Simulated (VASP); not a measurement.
# TaRu (P4mm) in VASP: a series of runs

TaRu is run at these levels: PBEsol; tasks: single point.

Everything below comes from runs of VASP 6.6.1. Logs are shortened: lines on timing, memory, paths and dates and some standing lists are left out, and cuts for length are marked.

**1. The cell of the first run**

It takes space group P4mm (No. 99, tetragonal). The conventional cell has a = 3.053 Å, b = 3.053 Å, c = 3.389 Å, α = 90.00°, β = 90.00°, γ = 90.00°. Within 3.5 Å of Ta (site symmetry 4mm) lie 8 Ru at 2.67 to 2.82 Å and 6 Ta at 3.05 to 3.39 Å. Within 3.5 Å of Ru (site symmetry 4mm) lie 8 Ta at 2.67 to 2.82 Å and 6 Ru at 3.05 to 3.39 Å.

**2. Single point, PBEsol (all Ta atoms moved +0.125 Å, as atom 1 along Cartesian [0 0 1])**

The input, INCAR:

```
SYSTEM = TaRu
ALGO     = Fast           ! electronic algorithm
EDIFF    = 1E-6           ! SCF threshold, eV
ENCUT    = 520            ! plane-wave cutoff, eV
GGA      = PS             ! functional
ISIF     = 2              ! what is computed and relaxed
ISMEAR   = 0              ! smearing method
LASPH    = .True.         ! aspherical terms in the spheres
LCHARG   = .False.        ! write CHGCAR
LREAL    = .False.        ! projectors in reciprocal space
LWAVE    = .False.        ! write WAVECAR
NBANDS   = 20             ! bands
NELM     = 100            ! most SCF steps
PREC     = Accurate       ! precision mode
SIGMA    = 0.15           ! smearing width, eV
```

The input, KPOINTS:

```
k-points
0
Gamma
  16 16 14
  0 0 0
```

The input, POSCAR:

```
TaRu
1.0
    3.0530000000      0.0000000000      0.0000000000
    0.0000000000      3.0530000000      0.0000000000
    0.0000000000      0.0000000000      3.3890000000
Ta Ru
1 1
Direct
    0.5000000000      0.5000000000      0.5368840366
    0.0000000000      0.0000000000      0.0000000000
```

Potentials or basis: VASP PAW PBE potentials, release 64 (Ta_pv, Ru_pv).

Launch:

```bash
> cat potpaw_PBE.64/Ta_pv/POTCAR potpaw_PBE.64/Ru_pv/POTCAR > POTCAR
> mpirun -np 1 vasp_std > vasp.out
```

OUTCAR:

```text
SYSTEM = TaRu
   EDIFF = 1E-6
   ENCUT = 520
   GGA = PS
   ISIF = 2
   ISMEAR = 0
   LASPH = .True.
   LREAL = .False.
   NELM = 100
   PREC = Accurate

 ion  position               nearest neighbor table
   1  0.500  0.500  0.537-   2 2.67   2 2.67   2 2.67   2 2.67   2 2.82   2 2.82   2 2.82   2 2.82

   2  0.000  0.000  0.000-   1 2.67   1 2.67   1 2.67   1 2.67   1 2.82   1 2.82   1 2.82   1 2.82

  LATTYP: Found a simple tetragonal cell.
 ALAT       =     3.0530000000
 C/A-ratio  =     1.1100556829

  Lattice vectors:

 A1 = (   3.0530000000,   0.0000000000,   0.0000000000)
 A2 = (   0.0000000000,   3.0530000000,   0.0000000000)
 A3 = (   0.0000000000,   0.0000000000,   3.3890000000)

Analysis of symmetry for initial positions (statically):
=====================================================================
 Subroutine PRICEL returns:
 Original cell was already a primitive cell.

 Routine SETGRP: Setting up the symmetry group for a
 simple tetragonal supercell.

 Subroutine GETGRP returns: Found  8 space group operations
 (whereof  8 operations were pure point group operations)
 out of a pool of 16 trial point group operations.

The static configuration has the point symmetry C_4v.

Analysis of symmetry for dynamics (positions and initial velocities):
=====================================================================
 Subroutine PRICEL returns:
 Original cell was already a primitive cell.

 Routine SETGRP: Setting up the symmetry group for a
 simple tetragonal supercell.

 Subroutine GETGRP returns: Found  8 space group operations
 (whereof  8 operations were pure point group operations)
 out of a pool of 16 trial point group operations.

The dynamic configuration has the point symmetry C_4v.

 Subroutine INISYM returns: Found  8 space group operations
 (whereof  8 operations are pure point group operations),
 and found     1 'primitive' translations

----------------------------------------------------------------------------------------

                                     Primitive cell

  volume of cell :      31.5882

  direct lattice vectors                    reciprocal lattice vectors
     3.053000000  0.000000000  0.000000000     0.327546675  0.000000000  0.000000000
     0.000000000  3.053000000  0.000000000     0.000000000  0.327546675  0.000000000
     0.000000000  0.000000000  3.389000000     0.000000000  0.000000000  0.295072293

  length of vectors
     3.053000000  3.053000000  3.389000000     0.327546675  0.327546675  0.295072293

  position of ions in fractional coordinates (direct lattice)
     0.500000000  0.500000000  0.536884037
     0.000000000  0.000000000  0.000000000

  ion indices of the primitive-cell ions
   primitive index   ion index
                 1           1
                 2           2

----------------------------------------------------------------------------------------

 KPOINTS: k-points

Automatic generation of k-mesh.
 Grid dimensions read from file:
 generate k-points for:   16   16   14

 Generating k-lattice:

  Cartesian coordinates                     Fractional coordinates (reciprocal lattice)
     0.020471667  0.000000000  0.000000000     0.062500000  0.000000000  0.000000000
     0.000000000  0.020471667  0.000000000     0.000000000  0.062500000  0.000000000
     0.000000000  0.000000000  0.021076592     0.000000000  0.000000000  0.071428571

  Length of vectors
     0.020471667  0.020471667  0.021076592

  Shift w.r.t. Gamma in fractional coordinates (k-lattice)
     0.000000000  0.000000000  0.000000000

 Subroutine IBZKPT returns following result:
 ===========================================

 Found    360 irreducible k-points:

 Following reciprocal coordinates:
            Coordinates               Weight
  0.000000  0.000000  0.000000      1.000000
  0.062500  0.000000  0.000000      4.000000
  0.125000  0.000000  0.000000      4.000000
  0.187500  0.000000  0.000000      4.000000
  0.250000  0.000000  0.000000      4.000000
  0.312500  0.000000  0.000000      4.000000
[... 16 lines left out ...]
  0.437500  0.125000  0.000000      8.000000
  0.500000  0.125000  0.000000      4.000000
 [... further k-points ...]
   k-points           NKPTS =    360   k-points in BZ     NKDIM =    360   number of bands    NBANDS=     20
   number of dos      NEDOS =    301   number of ions     NIONS =      2
   total plane-waves  NPLWV =  16128
   dimension x,y,z NGX =    24 NGY =   24 NGZ =   28
   dimension x,y,z NGXF=    48 NGYF=   48 NGZF=   56
   ions per type =               1   1
   NGX,Y,Z   is equivalent  to a cutoff of  13.07, 13.07, 13.74 a.u.
   NGXF,Y,Z  is equivalent  to a cutoff of  26.14, 26.14, 27.47 a.u.
 SYSTEM =  TaRu
   PREC   = accura    normal or accurate (medium, high low for compatibility)
   ISTART =      0    job   : 0-new  1-cont  2-samecut
   ICHARG =      2    charge: 1-file 2-atom 10-const
   ISPIN  =      1    spin polarized calculation?
   LNONCOLLINEAR =      F non collinear calculations
   LSORBIT =      F    spin-orbit coupling
   LASPH  =      T    aspherical Exc in radial PAW
   ENCUT  =  520.0 eV  38.22 Ry    6.18 a.u.   5.68  5.68  6.30*2*pi/ulx,y,z
   NELM   =    100;   NELMIN=  2; NELMDL= -5     # of ELM steps
   EDIFF  = 0.1E-05   stopping-criterion for ELM
   LREAL  =      F    real-space projection
   EDIFFG = 0.1E-04   stopping-criterion for IOM
   NSW    =      0    number of steps for IOM
   IBRION =     -1    ionic relax: 0-MD 1-quasi-New 2-CG
   NFREE  =      0    steps in history (QN), initial steepest desc. (CG)
   ISIF   =      2    stress and relaxation
   ISYM   =      2    0-nonsym 1-usesym 2-fastsym
   POTIM  = 0.5000    time-step for ionic-motion
   TEBEG  =    0.0;   TEEND  =   0.0 temperature during run
   PSTRESS=    0.0 pullay stress
   NELECT =      25.0000    total number of electrons
   NUPDOWN=      -1.0000    fix difference up-down
   EMIN   =  10.00;   EMAX   =-10.00  energy-range for DOS
   EFERMI =   0.00;   METHOD = LEGACY
   ISMEAR =     0;   SIGMA  =   0.15  broadening in eV -4-tet -1-fermi 0-gaus
   EFERMI_NEDOS =   21; number of points for ismear=-14 and -15
   IALGO  =     68    algorithm
   IMIX   =      4    mixing-type and parameters
     AMIX     =   0.40;   BMIX     =  1.00
     AMIX_MAG =   1.60;   BMIX_MAG =  1.00
  volume/ion in A,a.u.               =      15.79       106.58
  Fermi-wavevector in a.u.,A,eV,Ry     =   1.514304  2.861620 31.199751  2.293117
  Thomas-Fermi vector in A             =   2.623980
   LORBIT       =      0    0 simple, 1 ext, 2 COOP (PROOUT), +10 PAW based schemes
   GGA     = PS    functional components
   LHFCALC =     F    Hartree Fock is set to
   AEXX    =    0.0000 exact exchange contribution
   IVDW    =     0    specifies the selected vdW correction
   LEPSILON=     F    determine dielectric tensor
   LRPA    =     F    only Hartree local field effects (RPA)
 non-spin polarized calculation
 RMM-DIIS sequential band-by-band and
 Gauss-broadening in eV      SIGMA  =   0.15
  energy-cutoff  :      520.00
  volume of cell :       31.59
 maximum number of plane-waves:       870
 NGX is ok and might be reduce to    24
   NGX = 11   NGY = 11   NGZ = 13

 number of electron      25.0000007 magnetization

 Free energy of the ion-electron system (eV)
  ---------------------------------------------------
  ext. energy  EPLUGINS =         0.00000000
  ---------------------------------------------------
  free energy    TOTEN  =       -23.26090830 eV

  energy without entropy =      -23.24099376  energy(sigma->0) =      -23.25095103

 E-fermi :   9.2054     XC(G=0): -13.3954

 val. band max:        9.2047503639   @ k =   0.4375   0.0000   0.2143
 cond. band min:       9.2081796260   @ k =   0.5000   0.0625   0.2143
 fundamental gap:      0.0034292621
 Fermi energy:         9.2053928429

 k-point     1 :       0.0000    0.0000    0.0000
  band No.  band energies     occupation
      1     -33.7067      2.00000
      2     -33.6886      2.00000
      3     -33.6886      2.00000
      4     -25.5907      2.00000
      5     -25.4512      2.00000
      6     -25.4512      2.00000
[... 12 lines left out ...]
     19      18.5593      0.00000
     20      18.5593      0.00000

 k-point     2 :       0.0625    0.0000    0.0000
  band No.  band energies     occupation
      1     -33.7057      2.00000
      2     -33.6945      2.00000
      3     -33.6877      2.00000
      4     -25.5905      2.00000
      5     -25.4699      2.00000
      6     -25.4506      2.00000
[... 12 lines left out ...]
     19      18.2184      0.00000
     20      18.9333      0.00000

 k-point     3 :       0.1250    0.0000    0.0000
  band No.  band energies     occupation
      1     -33.7112      2.00000
      2     -33.7026      2.00000
      3     -33.6852      2.00000
      4     -25.5897      2.00000
      5     -25.5227      2.00000
      6     -25.4489      2.00000
[... 12 lines left out ...]
     19      17.6620      0.00000
     20      19.8742      0.00000

 k-point     4 :       0.1875    0.0000    0.0000
  band No.  band energies     occupation
      1     -33.7361      2.00000
      2     -33.6981      2.00000
      3     -33.6815      2.00000
      4     -25.6009      2.00000
      5     -25.5884      2.00000
      6     -25.4464      2.00000
[... 12 lines left out ...]
     19      18.9486      0.00000
     20      21.1225      0.00000

 k-point     5 :       0.2500    0.0000    0.0000
  band No.  band energies     occupation
      1     -33.7654      2.00000
      2     -33.6927      2.00000
      3     -33.6771      2.00000
      4     -25.6918      2.00000
      5     -25.5872      2.00000
      6     -25.4434      2.00000
[... 12 lines left out ...]
     19      19.7669      0.00000
     20      20.3147      0.00000

 k-point     6 :       0.3125    0.0000    0.0000
  band No.  band energies     occupation
      1     -33.7945      2.00000
      2     -33.6874      2.00000
      3     -33.6727      2.00000
      4     -25.7813      2.00000
      5     -25.5859      2.00000
      6     -25.4404      2.00000
[... 12 lines left out ...]
     19      19.6893      0.00000
     20      21.6707      0.00000

 k-point     7 :       0.3750    0.0000    0.0000
  band No.  band energies     occupation
      1     -33.8190      2.00000
      2     -33.6828      2.00000
      3     -33.6690      2.00000
      4     -25.8563      2.00000
      5     -25.5848      2.00000
      6     -25.4379      2.00000
[... 12 lines left out ...]
     19      19.6920      0.00000
     20      22.8669      0.00000
[... 277 lines left out ...]
 k-point    20 :       0.2500    0.1250    0.0000
  band No.  band energies     occupation
      1     -33.7642      2.00000
      2     -33.7016      2.00000
      3     -33.6891      2.00000
      4     -25.6843      2.00000
      5     -25.5834      2.00000
      6     -25.5071      2.00000
[... 12 lines left out ...]
     19      20.6305      0.00000
     20      20.9105      0.00000

 k-point    21 :       0.3125    0.1250    0.0000
  band No.  band energies     occupation
      1     -33.7939      2.00000
      2     -33.6982      2.00000
      3     -33.6839      2.00000
      4     -25.7710      2.00000
      5     -25.5810      2.00000
      6     -25.5022      2.00000
[... 12 lines left out ...]
     19      21.8146      0.00000
     20      21.8964      0.00000

 k-point    22 :       0.3750    0.1250    0.0000
  band No.  band energies     occupation
      1     -33.8190      2.00000
      2     -33.6953      2.00000
      3     -33.6795      2.00000
      4     -25.8436      2.00000
      5     -25.5790      2.00000
      6     -25.4980      2.00000
[... 12 lines left out ...]
     19      19.6895      0.00000
     20      22.4492      0.00000

 k-point    23 :       0.4375    0.1250    0.0000
  band No.  band energies     occupation
      1     -33.8358      2.00000
      2     -33.6934      2.00000
      3     -33.6766      2.00000
      4     -25.8916      2.00000
      5     -25.5776      2.00000
      6     -25.4951      2.00000
[... 12 lines left out ...]
     19      19.6884      0.00000
     20      22.6270      0.00000

 k-point    24 :       0.5000    0.1250    0.0000
  band No.  band energies     occupation
      1     -33.8416      2.00000
      2     -33.6927      2.00000
      3     -33.6756      2.00000
      4     -25.9084      2.00000
      5     -25.5772      2.00000
      6     -25.4941      2.00000
[... 12 lines left out ...]
     19      19.6886      0.00000
     20      22.6670      0.00000

 [... further k-points ...]

------------------------ aborting loop because EDIFF is reached ----------------------------------------

  FORCE on cell =-STRESS in cart. coord.  units (eV):
  Direction    XX          YY          ZZ          XY          YZ          ZX
  --------------------------------------------------------------------------------------
  -------------------------------------------------------------------------------------
  Total       -0.8789946     -0.8789946     -0.4939113      0.0000000      0.0000000     -0.0000000
  in kB      -44.5832386    -44.5832386    -25.0515371      0.0000000      0.0000000     -0.0000000
  external PRESSURE =     -38.0726715 kB  Pullay stress =       0.0000000 kB

 VOLUME and BASIS-vectors are now :
 -----------------------------------------------------------------------------
  energy-cutoff  :      520.00
  volume of cell :       31.59
      direct lattice vectors                 reciprocal lattice vectors
     3.053000000  0.000000000  0.000000000     0.327546675  0.000000000  0.000000000
     0.000000000  3.053000000  0.000000000     0.000000000  0.327546675  0.000000000
     0.000000000  0.000000000  3.389000000     0.000000000  0.000000000  0.295072293

 POSITION                                       TOTAL-FORCE (eV/Angst)
 -----------------------------------------------------------------------------------
      1.52650      1.52650      1.81950         0.000000      0.000000     -0.663278
      0.00000      0.00000      0.00000        -0.000000     -0.000000      0.663278
 -----------------------------------------------------------------------------------
    total drift:                                0.000000     -0.000000      0.000060

  FREE ENERGIE OF THE ION-ELECTRON SYSTEM (eV)
  ---------------------------------------------------
  free  energy   TOTEN  =       -23.2609082993 eV

  energy  without entropy=      -23.2409937619  energy(sigma->0) =      -23.25095103
```

It took 90 s on 1 thread of Intel Xeon Platinum 8488C (Sapphire Rapids), shared host; peak memory 0.33 GiB.

Results:

- Free energy: -23.2609 eV
- Pressure: -3.8 GPa
- Largest force: 0.663 eV/Å
- Band gap on the k mesh: zero (an odd number of electrons rules out a gap without spin polarisation)

Forces on the atoms (eV/Å):
```
Ta   0.000  0.000 -0.663
Ru   0.000  0.000  0.663
```

Stress tensor (GPa, compression positive):
```
-4.46  0.00  0.00
 0.00 -4.46  0.00
 0.00  0.00 -2.51
```

Caveat: the cell differs from its parent crystal (all Ta atoms moved +0.125 Å, as atom 1 along Cartesian [0 0 1]); the cell stands under tension; the PAW data sets were made with another functional, which shifts forces and pressure a little; spin-orbit coupling is left out, which moves the levels of the heavy elements.

**3. Single point, PBEsol (all Ta atoms moved +0.438 Å, as atom 1 along Cartesian [0 0 1])**

The input, INCAR:

```
PREC = Accurate
ENCUT = 520
EDIFF = 1E-7
ISMEAR = 0
SIGMA = 0.15
LREAL = False
LASPH = True
NELM = 60
ALGO = Fast
ISIF = 2
LWAVE = False
LCHARG = False
GGA = PS
NBANDS = 20
```

The input, KPOINTS:

```
Automatic mesh
0
Gamma
  16 16 14
```

Changes to POSCAR since step 2:

```diff
@@ -8,3 +8,3 @@
 Direct
-    0.5000000000      0.5000000000      0.5368840366
+    0.5000000000      0.5000000000      0.6290941281
     0.0000000000      0.0000000000      0.0000000000
```

Potentials or basis: VASP PAW PBE potentials, release 64 (Ta_pv, Ru_pv).

Launch:

```bash
> cat potpaw_PBE.64/Ta_pv/POTCAR potpaw_PBE.64/Ru_pv/POTCAR > POTCAR
> mpirun -np 1 vasp_std > vasp.out
```

Wall time 1.7 min (1 thread of Intel Xeon Platinum 8488C (Sapphire Rapids), shared host); peak memory 0.33 GiB.

The run converged. Its results:

```yaml
Free_energy: -22.6622 eV
Pressure: 11.7 GPa
Largest_force: 3.163 eV/Å
Band_gap_on_the_k_mesh: zero (an odd number of electrons rules out a gap without spin polarisation)
```

Forces in eV/Å, atoms in the order of the input:
```
Ta   0.000  0.000 -3.163
Ru   0.000  0.000  3.163
```

Stress tensor (GPa, compression positive):
```
13.57  0.00  0.00
 0.00 13.57  0.00
 0.00  0.00  8.03
```

Levels at points of the mesh, in eV from the Fermi level:
```tsv
k point	band 9	band 10	band 11	band 12	band 13	band 14	band 15	band 16
(0.00, 0.00, 0.00)	-5.43	-2.29	-2.00	-2.00	0.28	1.12	3.69	3.69
(0.50, 0.00, 0.00)	-4.19	-4.15	-2.74	-2.35	0.28	1.05	1.59	2.07
(0.50, 0.50, 0.00)	-3.87	-3.87	0.05	0.47	1.51	1.51	2.06	2.87
(0.00, 0.00, 0.50)	-4.60	-1.90	-1.80	-1.80	-0.91	-0.64	0.95	0.95
(0.50, 0.00, 0.50)	-3.76	-3.67	-0.51	-0.40	-0.05	1.85	2.57	3.94
(0.50, 0.50, 0.50)	-3.35	-2.99	-2.25	-2.25	-0.28	0.09	4.01	5.23
```

Caveat: the cell differs from its parent crystal (all Ta atoms moved +0.438 Å, as atom 1 along Cartesian [0 0 1]); the cell stands under pressure; the PAW data sets were made with another functional, which shifts forces and pressure a little; spin-orbit coupling is left out, which moves the levels of the heavy elements.
